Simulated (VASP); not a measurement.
# Y4BiO4 in VASP: settings compared

Aim: see how the results for Y4BiO4 move with the level of theory and the settings. Levels: revPBE, revPBE+D2, revPBE+D3. Tasks: relaxation of the atoms.

Everything below comes from runs of VASP 6.6.1. Logs are shortened: lines on timing, memory, paths and dates and some standing lists are left out, and cuts for length are marked.

## 1. The slab as given

The cell holds a slab with vacuum, 9 atoms: a = 3.871 Å, b = 3.871 Å, c = 23.934 Å, α = 90.00°, β = 90.00°, γ = 90.00°.

## 2. Relaxation of the atoms, revPBE

Input file INCAR:

```
SYSTEM = Y4BiO4
PREC     = Accurate       ! precision mode
ENCUT    = 520            ! plane-wave cutoff, eV
EDIFF    = 1E-6           ! SCF threshold, eV
ISMEAR   = -1             ! smearing method
SIGMA    = 0.05           ! smearing width, eV
LREAL    = .False.        ! projectors in reciprocal space
LASPH    = .True.         ! aspherical terms in the spheres
NELM     = 60             ! most SCF steps
ALGO     = Normal         ! electronic algorithm
ISIF     = 2              ! what is computed and relaxed
LWAVE    = .False.        ! write WAVECAR
LCHARG   = .False.        ! write CHGCAR
LDIPOL   = .True.       
IDIPOL   = 3            
DIPOL    = 0.5 0.5 0.500
GGA      = RE             ! functional
IBRION   = 2              ! ionic algorithm
NSW      = 60             ! ionic steps
EDIFFG   = -0.02          ! ionic threshold
```

Input file KPOINTS:

```
Automatic mesh
0
Gamma
  5 5 1
  0 0 0
```

Input file POSCAR:

```
Y4BiO4
1.0
    3.8712194000      0.0000000000      0.0000000000
    0.0000000000      3.8712194000      0.0000000000
    0.0000000000      0.0000000000     23.9344755692
Y O Bi
4 4 1
Selective dynamics
Direct
    0.5000000000      0.5000000000      0.3133555184  F F F
    0.0000000000      0.0000000000      0.4051965409  F F F
    0.0000000000      0.0000000000      0.5948034591  T T T
    0.5000000000      0.5000000000      0.6866444816  T T T
    0.5000000000      0.0000000000      0.3592760297  F F F
    0.0000000000      0.5000000000      0.3592760297  F F F
    0.0000000000      0.5000000000      0.6407239703  T T T
    0.5000000000      0.0000000000      0.6407239703  T T T
    0.5000000000      0.5000000000      0.5000000000  T T T
```

Potentials or basis: VASP PAW PBE potentials, release 64 (Y_sv, O, Bi_d).

The run is started by

```
$ cat potpaw_PBE.64/Y_sv/POTCAR potpaw_PBE.64/O/POTCAR potpaw_PBE.64/Bi_d/POTCAR > POTCAR
$ mpirun -np 1 vasp_std > vasp.out
```

OUTCAR:

```text
SYSTEM = Y4BiO4
   PREC = Accurate
   ENCUT = 520
   EDIFF = 1E-6
   ISMEAR = -1
   LREAL = .False.
   LASPH = .True.
   NELM = 60
   ISIF = 2
   GGA = RE
   IBRION = 2
   NSW = 60
   EDIFFG = -0.02

 ion  position               nearest neighbor table
   1  0.500  0.500  0.313-   5 2.23   6 2.23   5 2.23   6 2.23   2 3.51   2 3.51   2 3.51   2 3.51

   2  0.000  0.000  0.405-   5 2.23   6 2.23   6 2.23   5 2.23   1 3.51   1 3.51   1 3.51   1 3.51
                             9 3.56   9 3.56   9 3.56   9 3.56
   3  0.000  0.000  0.595-   7 2.23   8 2.23   7 2.23   8 2.23   4 3.51   4 3.51   4 3.51   4 3.51
                             9 3.56   9 3.56   9 3.56   9 3.56
   4  0.500  0.500  0.687-   7 2.23   8 2.23   8 2.23   7 2.23   3 3.51   3 3.51   3 3.51   3 3.51

   5  0.500  0.000  0.359-   2 2.23   2 2.23   1 2.23   1 2.23
   6  0.000  0.500  0.359-   2 2.23   2 2.23   1 2.23   1 2.23
   7  0.000  0.500  0.641-   3 2.23   3 2.23   4 2.23   4 2.23
   8  0.500  0.000  0.641-   3 2.23   3 2.23   4 2.23   4 2.23
   9  0.500  0.500  0.500-   2 3.56   3 3.56   2 3.56   3 3.56   2 3.56   3 3.56   2 3.56   3 3.56

  LATTYP: Found a simple tetragonal cell.
 ALAT       =     3.8712194000
 C/A-ratio  =     6.1826709096

  Lattice vectors:

 A1 = (   3.8712194000,   0.0000000000,   0.0000000000)
 A2 = (   0.0000000000,   3.8712194000,   0.0000000000)
 A3 = (   0.0000000000,   0.0000000000,  23.9344755692)

Analysis of symmetry for initial positions (statically):
=====================================================================
 Subroutine PRICEL returns:
 Original cell was already a primitive cell.

 Routine SETGRP: Setting up the symmetry group for a
 simple tetragonal supercell.

 Subroutine GETGRP returns: Found 16 space group operations
 (whereof 16 operations were pure point group operations)
 out of a pool of 16 trial point group operations.

The static configuration has the point symmetry D_4h.

Analysis of symmetry for dynamics (positions and initial velocities):
=====================================================================
 Subroutine PRICEL returns:
 Original cell was already a primitive cell.

 Routine SETGRP: Setting up the symmetry group for a
 simple tetragonal supercell.

 Subroutine GETGRP returns: Found 16 space group operations
 (whereof 16 operations were pure point group operations)
 out of a pool of 16 trial point group operations.

The dynamic configuration has the point symmetry D_4h.

Analysis of constrained symmetry for selective dynamics:
=====================================================================
 Subroutine PRICEL returns:
 Original cell was already a primitive cell.

 Routine SETGRP: Setting up the symmetry group for a
 simple tetragonal supercell.

 Subroutine GETGRP returns: Found  8 space group operations
 (whereof  8 operations were pure point group operations)
 out of a pool of 16 trial point group operations.

The constrained configuration has the point symmetry C_4v.

 Subroutine INISYM returns: Found  8 space group operations
 (whereof  8 operations are pure point group operations),
 and found     1 'primitive' translations

----------------------------------------------------------------------------------------

                                     Primitive cell

  volume of cell :     358.6902

  direct lattice vectors                    reciprocal lattice vectors
     3.871219400  0.000000000  0.000000000     0.258316540  0.000000000  0.000000000
     0.000000000  3.871219400  0.000000000     0.000000000  0.258316540  0.000000000
     0.000000000  0.000000000 23.934475569     0.000000000  0.000000000  0.041780736

  length of vectors
     3.871219400  3.871219400 23.934475569     0.258316540  0.258316540  0.041780736

  position of ions in fractional coordinates (direct lattice)
     0.500000000  0.500000000  0.313355518
     0.000000000  0.000000000  0.405196541
     0.000000000  0.000000000  0.594803459
     0.500000000  0.500000000  0.686644482
     0.500000000  0.000000000  0.359276030
     0.000000000  0.500000000  0.359276030
     0.000000000  0.500000000  0.640723970
     0.500000000  0.000000000  0.640723970
     0.500000000  0.500000000  0.500000000

  ion indices of the primitive-cell ions
[... 40 lines left out ...]
  0.200000  0.000000  0.000000      4.000000
  0.400000  0.000000  0.000000      4.000000
  0.200000  0.200000  0.000000      4.000000
  0.400000  0.200000  0.000000      8.000000
  0.400000  0.400000  0.000000      4.000000
   k-points           NKPTS =      6   k-points in BZ     NKDIM =      6   number of bands    NBANDS=     49
   number of dos      NEDOS =    301   number of ions     NIONS =      9
   total plane-waves  NPLWV = 162000
   dimension x,y,z NGX =    30 NGY =   30 NGZ =  180
   dimension x,y,z NGXF=    60 NGYF=   60 NGZF=  360
   ions per type =               4   4   1
   NGX,Y,Z   is equivalent  to a cutoff of  12.88, 12.88, 12.50 a.u.
   NGXF,Y,Z  is equivalent  to a cutoff of  25.77, 25.77, 25.01 a.u.
 SYSTEM =  Y4BiO4
   PREC   = accura    normal or accurate (medium, high low for compatibility)
   ISTART =      0    job   : 0-new  1-cont  2-samecut
   ICHARG =      2    charge: 1-file 2-atom 10-const
   ISPIN  =      1    spin polarized calculation?
   LNONCOLLINEAR =      F non collinear calculations
   LSORBIT =      F    spin-orbit coupling
   LASPH  =      T    aspherical Exc in radial PAW
   ENCUT  =  520.0 eV  38.22 Ry    6.18 a.u.   7.20  7.20 44.50*2*pi/ulx,y,z
   NELM   =     60;   NELMIN=  2; NELMDL= -5     # of ELM steps
   EDIFF  = 0.1E-05   stopping-criterion for ELM
   LREAL  =      F    real-space projection
   EDIFFG = -.2E-01   stopping-criterion for IOM
   NSW    =     60    number of steps for IOM
   IBRION =      2    ionic relax: 0-MD 1-quasi-New 2-CG
   NFREE  =      1    steps in history (QN), initial steepest desc. (CG)
   ISIF   =      2    stress and relaxation
   ISYM   =      2    0-nonsym 1-usesym 2-fastsym
   POTIM  = 0.5000    time-step for ionic-motion
   TEBEG  =    0.0;   TEEND  =   0.0 temperature during run
   PSTRESS=    0.0 pullay stress
   NELECT =      83.0000    total number of electrons
   NUPDOWN=      -1.0000    fix difference up-down
   EMIN   =  10.00;   EMAX   =-10.00  energy-range for DOS
   EFERMI =   0.00;   METHOD = LEGACY
   ISMEAR =    -1;   SIGMA  =   0.05  broadening in eV -4-tet -1-fermi 0-gaus
   EFERMI_NEDOS =   21; number of points for ismear=-14 and -15
   IALGO  =     38    algorithm
   IMIX   =      4    mixing-type and parameters
     AMIX     =   0.40;   BMIX     =  1.00
     AMIX_MAG =   1.60;   BMIX_MAG =  1.00
  volume/ion in A,a.u.               =      39.85       268.95
  Fermi-wavevector in a.u.,A,eV,Ry     =   1.005066  1.899298 13.744016  1.010157
  Thomas-Fermi vector in A             =   2.137721
   LORBIT       =      0    0 simple, 1 ext, 2 COOP (PROOUT), +10 PAW based schemes
   GGA     = RE    functional components
   LHFCALC =     F    Hartree Fock is set to
   AEXX    =    0.0000 exact exchange contribution
   IVDW    =     0    specifies the selected vdW correction
   LEPSILON=     F    determine dielectric tensor
   LRPA    =     F    only Hartree local field effects (RPA)
 conjugate gradient relaxation of ions
 non-spin polarized calculation
  energy-cutoff  :      520.00
  volume of cell :      358.69
 maximum number of plane-waves:      9694
 NGX is ok and might be reduce to    30
   NGX = 15   NGY = 15   NGZ = 89

--------------------------------------- Ionic step        1  -------------------------------------------

 number of electron      83.0000018 magnetization

 Free energy of the ion-electron system (eV)
  ---------------------------------------------------
  ext. energy  EPLUGINS =         0.00000000
  ---------------------------------------------------
  free energy    TOTEN  =       -70.36017968 eV

  energy without entropy =      -70.32673173  energy(sigma->0) =      -70.34345571

------------------------ aborting loop because EDIFF is reached ----------------------------------------

  FORCE on cell =-STRESS in cart. coord.  units (eV):
  Direction    XX          YY          ZZ          XY          YZ          ZX
  --------------------------------------------------------------------------------------
  -------------------------------------------------------------------------------------
  Total        4.4768932      4.4768932      0.8174867      0.0000000      0.0000000     -0.0000000
  in kB       19.9971374     19.9971374      3.6515040      0.0000000      0.0000000     -0.0000000
  external PRESSURE =      14.5485930 kB  Pullay stress =       0.0000000 kB
[... 24 lines left out ...]
  FREE ENERGIE OF THE ION-ELECTRON SYSTEM (eV)
  ---------------------------------------------------
  free  energy   TOTEN  =       -70.3601796816 eV

  energy  without entropy=      -70.3267317290  energy(sigma->0) =      -70.34345571

 dipolmoment           0.000000      0.000000      0.048789 electrons x Angstroem

--------------------------------------- Ionic step        2  -------------------------------------------

 number of electron      83.0000012 magnetization

------------------------ aborting loop because EDIFF is reached ----------------------------------------
[... 81 lines left out ...]
--------------------------------------- Ionic step        4  -------------------------------------------

 number of electron      83.0000012 magnetization

 dipolmoment           0.000000      0.000000     -0.005684 electrons x Angstroem

 Free energy of the ion-electron system (eV)
  ---------------------------------------------------
  ext. energy  EPLUGINS =         0.00000000
  ---------------------------------------------------
  free energy    TOTEN  =       -70.41883852 eV

  energy without entropy =      -70.38409375  energy(sigma->0) =      -70.40146613

 E-fermi :   0.8062     XC(G=0):  -5.7176

 val. band max:        0.7725370276   @ k =   0.4000   0.0000   0.0000
 cond. band min:       0.8251089975   @ k =   0.4000   0.0000   0.0000
 fundamental gap:      0.0525719699
 Fermi energy:         0.8062498875

 k-point     1 :       0.0000    0.0000    0.0000
  band No.  band energies     occupation
      1     -43.1890      2.00000
      2     -43.0619      2.00000
      3     -42.9123      2.00000
      4     -42.7758      2.00000
      5     -23.8053      2.00000
      6     -23.7486      2.00000
[... 301 lines left out ...]
     48       2.1913      0.00000
     49       2.2436      0.00000

------------------------ aborting loop because EDIFF is reached ----------------------------------------

 vacuum level on the upper side and lower side of the slab       (xc-potential included)        -0.309        -0.233

  FORCE on cell =-STRESS in cart. coord.  units (eV):
  Direction    XX          YY          ZZ          XY          YZ          ZX
  --------------------------------------------------------------------------------------
  -------------------------------------------------------------------------------------
  Total        4.2037306      4.2037306      0.3789603      0.0000000      0.0000000     -0.0000000
  in kB       18.7769899     18.7769899      1.6927186      0.0000000      0.0000000     -0.0000000
  external PRESSURE =      13.0822328 kB  Pullay stress =       0.0000000 kB
[... 24 lines left out ...]
  FREE ENERGIE OF THE ION-ELECTRON SYSTEM (eV)
  ---------------------------------------------------
  free  energy   TOTEN  =       -70.4188385192 eV

  energy  without entropy=      -70.3840937459  energy(sigma->0) =      -70.40146613

 reached required accuracy - stopping structural energy minimisation

 vacuum level on the upper side and lower side of the slab         4.564         4.642
```

Wall time 16 min (1 thread of AMD EPYC, shared host); peak memory 0.46 GiB.

What came out:

| Item | Value |
| --- | --- |
| Free energy | -70.4188 eV |
| Energy gained by relaxing | 6.5 meV/atom |
| Ionic steps | 4 |
| Band gap on the k mesh | none (metal or under the smearing width) |

The path:
```tsv
step	energy change (eV)	largest force (eV/Å)	pressure (GPa)
1	0.0000	1.1190	1.45
2	-0.0585	0.8377	1.32
3	-0.0586	0.8324	1.32
4	-0.0587	0.8337	1.31
```

Final structure:
```yaml
crystal:
  lattice:
    - [3.87122, 0.00000, 0.00000]
    - [0.00000, 3.87122, 0.00000]
    - [0.00000, 0.00000, 23.93448]
  atoms:
    - { symbol: Y, position: [0.50000, 0.50000, 0.31336] }
    - { symbol: Y, position: [0.00000, 0.00000, 0.40520] }
    - { symbol: Y, position: [0.00000, 0.00000, 0.59241] }
    - { symbol: Y, position: [0.50000, 0.50000, 0.68583] }
    - { symbol: O, position: [0.50000, 0.00000, 0.35928] }
    - { symbol: O, position: [0.00000, 0.50000, 0.35928] }
    - { symbol: O, position: [0.00000, 0.50000, 0.64218] }
    - { symbol: O, position: [0.50000, 0.00000, 0.64218] }
    - { symbol: Bi, position: [0.50000, 0.50000, 0.50003] }
```

Caveat: the PAW data sets were made with another functional, which shifts forces and pressure a little; spin-orbit coupling is left out, which moves the levels of the heavy elements; an odd number of electrons without spin polarisation forces a metal; a magnetic or distorted state may lie lower.

(Continued in part 2 of 2.)
